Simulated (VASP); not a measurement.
# Cr2CdS4 (Fd-3m) in VASP: single point with PBE

Aim: the single point of Cr2CdS4 with PBE.

Program: VASP 6.6.1. These are calculated values, not measurements. Logs are shortened: lines on timing, memory, paths and dates and some standing lists are left out, and cuts for length are marked.

**1. The crystal as given**

It takes space group Fd-3m (No. 227, cubic). Conventional cell: a = 10.264 Å, b = 10.264 Å, c = 10.264 Å, α = 90.00°, β = 90.00°, γ = 90.00°. Cr (site symmetry -3m) is surrounded by 6 S at 2.43 Å. S (site symmetry 3m) has 3 Cr at 2.43 Å and 1 Cd at 2.48 Å as nearest neighbours. Cd (site symmetry -43m) has 4 S at 2.48 Å as nearest neighbours.

**2. Single point, PBE**

File INCAR:

```
SYSTEM = Cr2CdS4
PREC     = Accurate       ! precision mode
ENCUT    = 520            ! plane-wave cutoff, eV
EDIFF    = 1E-7           ! SCF threshold, eV
ISMEAR   = -1             ! smearing method
SIGMA    = 0.1            ! smearing width, eV
LREAL    = .FALSE.        ! projectors in reciprocal space
LASPH    = .TRUE.         ! aspherical terms in the spheres
NELM     = 100            ! most SCF steps
ALGO     = Fast           ! electronic algorithm
ISIF     = 2              ! what is computed and relaxed
LWAVE    = .FALSE.        ! write WAVECAR
LCHARG   = .TRUE.         ! write CHGCAR
GGA      = PE             ! functional
LELF     = .TRUE.         ! ELF
LVHAR    = .TRUE.       
NBANDS   = 73             ! bands
```

File KPOINTS:

```
regular mesh
0
G
  6 6 6
  0 0 0
```

File POSCAR:

```
Cr2CdS4
1.0
    0.0000000000      5.1319780000      5.1319780000
    5.1319780000      0.0000000000      5.1319780000
    5.1319780000      5.1319780000      0.0000000000
Cr S Cd
4 8 2
Direct
    0.6250000000      0.6250000000      0.6250000000
    0.1250000000      0.6250000000      0.6250000000
    0.6250000000      0.6250000000      0.1250000000
    0.6250000000      0.1250000000      0.6250000000
    0.3893000000      0.3893000000      0.3893000000
    0.4179000000      0.8607000000      0.8607000000
    0.3893000000      0.3893000000      0.8321000000
    0.8607000000      0.4179000000      0.8607000000
    0.8321000000      0.3893000000      0.3893000000
    0.8607000000      0.8607000000      0.8607000000
    0.3893000000      0.8321000000      0.3893000000
    0.8607000000      0.8607000000      0.4179000000
    0.0000000000      0.0000000000      0.0000000000
    0.2500000000      0.2500000000      0.2500000000
```

Potentials or basis: VASP PAW PBE potentials, release 64 (Cr_pv, S, Cd).

The run is started by

```sh
> cat potpaw_PBE.64/Cr_pv/POTCAR potpaw_PBE.64/S/POTCAR potpaw_PBE.64/Cd/POTCAR > POTCAR
> mpirun -np 1 vasp_std > vasp.out
```

OUTCAR:

```text
SYSTEM = Cr2CdS4
   PREC = Accurate
   ENCUT = 520
   EDIFF = 1E-7
   ISMEAR = -1
   LREAL = .FALSE.
   LASPH = .TRUE.
   NELM = 100
   ISIF = 2
   GGA = PE

 ion  position               nearest neighbor table
   1  0.625  0.625  0.625-   6 2.43   7 2.43   8 2.43   9 2.43  11 2.43  12 2.43
   2  0.125  0.625  0.625-   7 2.43   8 2.43  11 2.43  12 2.43   5 2.43  10 2.43
   3  0.625  0.625  0.125-   6 2.43   8 2.43   9 2.43  11 2.43  10 2.43   5 2.43
   4  0.625  0.125  0.625-   6 2.43   7 2.43   9 2.43  12 2.43  10 2.43   5 2.43
   5  0.389  0.389  0.389-   2 2.43   3 2.43   4 2.43  14 2.48
   6  0.418  0.861  0.861-   3 2.43   4 2.43   1 2.43  13 2.48
   7  0.389  0.389  0.832-   2 2.43   4 2.43   1 2.43  14 2.48
   8  0.861  0.418  0.861-   2 2.43   3 2.43   1 2.43  13 2.48
   9  0.832  0.389  0.389-   3 2.43   4 2.43   1 2.43  14 2.48
  10  0.861  0.861  0.861-   2 2.43   3 2.43   4 2.43  13 2.48
  11  0.389  0.832  0.389-   2 2.43   3 2.43   1 2.43  14 2.48
  12  0.861  0.861  0.418-   2 2.43   4 2.43   1 2.43  13 2.48
  13  0.000  0.000  0.000-  10 2.48   8 2.48   6 2.48  12 2.48
  14  0.250  0.250  0.250-   5 2.48   7 2.48   9 2.48  11 2.48

  LATTYP: Found a face centered cubic cell.
 ALAT       =    10.2639560000

  Lattice vectors:

 A1 = (   0.0000000000,   5.1319780000,   5.1319780000)
 A2 = (   5.1319780000,   0.0000000000,   5.1319780000)
 A3 = (   5.1319780000,   5.1319780000,   0.0000000000)

Analysis of symmetry for initial positions (statically):
=====================================================================
 Subroutine PRICEL returns:
 Original cell was already a primitive cell.

 Routine SETGRP: Setting up the symmetry group for a
 face centered cubic supercell.

 Subroutine GETGRP returns: Found 48 space group operations
 (whereof 24 operations were pure point group operations)
 out of a pool of 48 trial point group operations.

The static configuration has the point symmetry T_d .
 The point group associated with its full space group is O_h .

Analysis of symmetry for dynamics (positions and initial velocities):
=====================================================================
 Subroutine PRICEL returns:
 Original cell was already a primitive cell.

 Routine SETGRP: Setting up the symmetry group for a
 face centered cubic supercell.

 Subroutine GETGRP returns: Found 48 space group operations
 (whereof 24 operations were pure point group operations)
 out of a pool of 48 trial point group operations.

The dynamic configuration has the point symmetry T_d .
 The point group associated with its full space group is O_h .

 Subroutine INISYM returns: Found 48 space group operations
 (whereof 24 operations are pure point group operations),
 and found     1 'primitive' translations

----------------------------------------------------------------------------------------

                                     Primitive cell

  volume of cell :     270.3238

  direct lattice vectors                    reciprocal lattice vectors
     0.000000000  5.131978000  5.131978000    -0.097428321  0.097428321  0.097428321
     5.131978000  0.000000000  5.131978000     0.097428321 -0.097428321  0.097428321
     5.131978000  5.131978000  0.000000000     0.097428321  0.097428321 -0.097428321

  length of vectors
     7.257712889  7.257712889  7.257712889     0.168750802  0.168750802  0.168750802

  position of ions in fractional coordinates (direct lattice)
     0.625000000  0.625000000  0.625000000
     0.125000000  0.625000000  0.625000000
     0.625000000  0.625000000  0.125000000
     0.625000000  0.125000000  0.625000000
     0.389300000  0.389300000  0.389300000
     0.417900000  0.860700000  0.860700000
     0.389300000  0.389300000  0.832100000
     0.860700000  0.417900000  0.860700000
     0.832100000  0.389300000  0.389300000
     0.860700000  0.860700000  0.860700000
     0.389300000  0.832100000  0.389300000
     0.860700000  0.860700000  0.417900000
     0.000000000  0.000000000  0.000000000
     0.250000000  0.250000000  0.250000000

  ion indices of the primitive-cell ions
   primitive index   ion index
                 1           1
                 2           2
                 3           3
                 4           4
                 5           5
                 6           6
                 7           7
                 8           8
                 9           9
                10          10
                11          11
                12          12
                13          13
                14          14

----------------------------------------------------------------------------------------

 KPOINTS: regular mesh

Automatic generation of k-mesh.
 Grid dimensions read from file:
 generate k-points for:    6    6    6

 Generating k-lattice:

  Cartesian coordinates                     Fractional coordinates (reciprocal lattice)
    -0.016238054  0.016238054  0.016238054     0.166666667  0.000000000  0.000000000
     0.016238054 -0.016238054  0.016238054     0.000000000  0.166666667  0.000000000
     0.016238054  0.016238054 -0.016238054     0.000000000  0.000000000  0.166666667

  Length of vectors
     0.028125134  0.028125134  0.028125134

  Shift w.r.t. Gamma in fractional coordinates (k-lattice)
     0.000000000  0.000000000  0.000000000

 Subroutine IBZKPT returns following result:
 ===========================================

 Found     16 irreducible k-points:

 Following reciprocal coordinates:
            Coordinates               Weight
  0.000000  0.000000  0.000000      1.000000
  0.166667  0.000000  0.000000      8.000000
  0.333333  0.000000  0.000000      8.000000
  0.500000  0.000000  0.000000      4.000000
  0.166667  0.166667  0.000000      6.000000
  0.333333  0.166667  0.000000     24.000000
[... 8 lines left out ...]
 -0.333333  0.333333  0.166667     24.000000
 -0.333333  0.500000  0.166667     12.000000
   k-points           NKPTS =     16   k-points in BZ     NKDIM =     16   number of bands    NBANDS=     73
   number of dos      NEDOS =    301   number of ions     NIONS =     14
   total plane-waves  NPLWV = 157464
   dimension x,y,z NGX =    54 NGY =   54 NGZ =   54
   dimension x,y,z NGXF=   108 NGYF=  108 NGZF=  108
   ions per type =               4   8   2
   NGX,Y,Z   is equivalent  to a cutoff of  12.37, 12.37, 12.37 a.u.
   NGXF,Y,Z  is equivalent  to a cutoff of  24.74, 24.74, 24.74 a.u.
 SYSTEM =  Cr2CdS4
   PREC   = accura    normal or accurate (medium, high low for compatibility)
   ISTART =      0    job   : 0-new  1-cont  2-samecut
   ICHARG =      2    charge: 1-file 2-atom 10-const
   ISPIN  =      1    spin polarized calculation?
   LNONCOLLINEAR =      F non collinear calculations
   LSORBIT =      F    spin-orbit coupling
   LASPH  =      T    aspherical Exc in radial PAW
   ENCUT  =  520.0 eV  38.22 Ry    6.18 a.u.  13.49 13.49 13.49*2*pi/ulx,y,z
   NELM   =    100;   NELMIN=  2; NELMDL= -5     # of ELM steps
   EDIFF  = 0.1E-06   stopping-criterion for ELM
   LREAL  =      F    real-space projection
   EDIFFG = 0.1E-05   stopping-criterion for IOM
   NSW    =      0    number of steps for IOM
   IBRION =     -1    ionic relax: 0-MD 1-quasi-New 2-CG
   NFREE  =      0    steps in history (QN), initial steepest desc. (CG)
   ISIF   =      2    stress and relaxation
   ISYM   =      2    0-nonsym 1-usesym 2-fastsym
   POTIM  = 0.5000    time-step for ionic-motion
   TEBEG  =    0.0;   TEEND  =   0.0 temperature during run
   PSTRESS=    0.0 pullay stress
   NELECT =     120.0000    total number of electrons
   NUPDOWN=      -1.0000    fix difference up-down
   EMIN   =  10.00;   EMAX   =-10.00  energy-range for DOS
   EFERMI =   0.00;   METHOD = LEGACY
   ISMEAR =    -1;   SIGMA  =   0.10  broadening in eV -4-tet -1-fermi 0-gaus
   EFERMI_NEDOS =   21; number of points for ismear=-14 and -15
   IALGO  =     68    algorithm
   IMIX   =      4    mixing-type and parameters
     AMIX     =   0.40;   BMIX     =  1.00
     AMIX_MAG =   1.60;   BMIX_MAG =  1.00
  volume/ion in A,a.u.               =      19.31       130.30
  Fermi-wavevector in a.u.,A,eV,Ry     =   1.248841  2.359967 21.219697  1.559604
  Thomas-Fermi vector in A             =   2.382909
   LORBIT       =      0    0 simple, 1 ext, 2 COOP (PROOUT), +10 PAW based schemes
   GGA     = PE    functional components
   LHFCALC =     F    Hartree Fock is set to
   AEXX    =    0.0000 exact exchange contribution
   IVDW    =     0    specifies the selected vdW correction
   LEPSILON=     F    determine dielectric tensor
   LRPA    =     F    only Hartree local field effects (RPA)
 non-spin polarized calculation
 RMM-DIIS sequential band-by-band and
  energy-cutoff  :      520.00
  volume of cell :      270.32
 maximum number of plane-waves:      7391
 NGX is ok and might be reduce to    54
   NGX = 27   NGY = 27   NGZ = 27

 number of electron     119.9999970 magnetization

 Free energy of the ion-electron system (eV)
  ---------------------------------------------------
  ext. energy  EPLUGINS =         0.00000000
  ---------------------------------------------------
  free energy    TOTEN  =       -77.22491375 eV

  energy without entropy =      -76.27455333  energy(sigma->0) =      -76.74973354

 E-fermi :   4.9302     XC(G=0): -10.1501

 val. band max:        4.9257792762   @ k =  -0.3333   0.1667   0.0000
 cond. band min:       4.9320854412   @ k =  -0.3333   0.3333   0.1667
 fundamental gap:      0.0063061650
 Fermi energy:         4.9302283272

 k-point     1 :       0.0000    0.0000    0.0000
  band No.  band energies     occupation
      1     -38.3691      2.00000
      2     -38.3688      2.00000
      3     -38.3688      2.00000
      4     -38.3688      2.00000
      5     -38.3666      2.00000
      6     -38.3666      2.00000
[... 1189 lines left out ...]
     71       6.7900      0.00000
     72       6.9089      0.00000
 [bands above 72 left out]

------------------------ aborting loop because EDIFF is reached ----------------------------------------

  FORCE on cell =-STRESS in cart. coord.  units (eV):
  Direction    XX          YY          ZZ          XY          YZ          ZX
  --------------------------------------------------------------------------------------
  -------------------------------------------------------------------------------------
  Total       -7.4758805     -7.4758805     -7.4758805      0.0000000      0.0000000      0.0000000
  in kB      -44.3086565    -44.3086565    -44.3086565      0.0000000      0.0000000      0.0000000
  external PRESSURE =     -44.3086565 kB  Pullay stress =       0.0000000 kB

 VOLUME and BASIS-vectors are now :
 -----------------------------------------------------------------------------
  energy-cutoff  :      520.00
  volume of cell :      270.32
      direct lattice vectors                 reciprocal lattice vectors
     0.000000000  5.131978000  5.131978000    -0.097428321  0.097428321  0.097428321
     5.131978000  0.000000000  5.131978000     0.097428321 -0.097428321  0.097428321
     5.131978000  5.131978000  0.000000000     0.097428321  0.097428321 -0.097428321

 POSITION                                       TOTAL-FORCE (eV/Angst)
 -----------------------------------------------------------------------------------
      6.41497      6.41497      6.41497        -0.000000     -0.000000     -0.000000
      6.41497      3.84898      3.84898        -0.000000     -0.000000     -0.000000
      3.84898      3.84898      6.41497        -0.000000     -0.000000     -0.000000
      3.84898      6.41497      3.84898        -0.000000     -0.000000     -0.000000
      3.99576      3.99576      3.99576         0.441096      0.441096      0.441096
      8.83419      6.56175      6.56175        -0.441096      0.441096      0.441096
      6.26820      6.26820      3.99576        -0.441096     -0.441096      0.441096
      6.56175      8.83419      6.56175         0.441096     -0.441096      0.441096
      3.99576      6.26820      6.26820         0.441096     -0.441096     -0.441096
      8.83419      8.83419      8.83419        -0.441096     -0.441096     -0.441096
      6.26820      3.99576      6.26820        -0.441096      0.441096     -0.441096
      6.56175      6.56175      8.83419         0.441096      0.441096     -0.441096
      0.00000      0.00000      0.00000        -0.000000     -0.000000     -0.000000
      2.56599      2.56599      2.56599        -0.000000     -0.000000     -0.000000
 -----------------------------------------------------------------------------------
    total drift:                               -0.000000      0.000000      0.000000

  FREE ENERGIE OF THE ION-ELECTRON SYSTEM (eV)
  ---------------------------------------------------
  free  energy   TOTEN  =       -77.2249137537 eV

  energy  without entropy=      -76.2745533282  energy(sigma->0) =      -76.74973354
```

It took 8.2 min on 1 thread of AMD EPYC 9R45 (Zen 5), shared host; peak memory 0.52 GiB.

What came out:

```
Free energy            : -77.2249 eV
Pressure               : -4.4 GPa
Largest force          : 0.764 eV/Å
Band gap on the k mesh : none (metal or under the smearing width)
```

Forces on the atoms (eV/Å):
```
Cr   0.000  0.000  0.000
Cr   0.000  0.000  0.000
Cr   0.000  0.000  0.000
Cr   0.000  0.000  0.000
S    0.441  0.441  0.441
S   -0.441  0.441  0.441
S   -0.441 -0.441  0.441
S    0.441 -0.441  0.441
S    0.441 -0.441 -0.441
S   -0.441 -0.441 -0.441
S   -0.441  0.441 -0.441
S    0.441  0.441 -0.441
Cd   0.000  0.000  0.000
Cd   0.000  0.000  0.000
```

Caveat: the run has no spin polarisation.
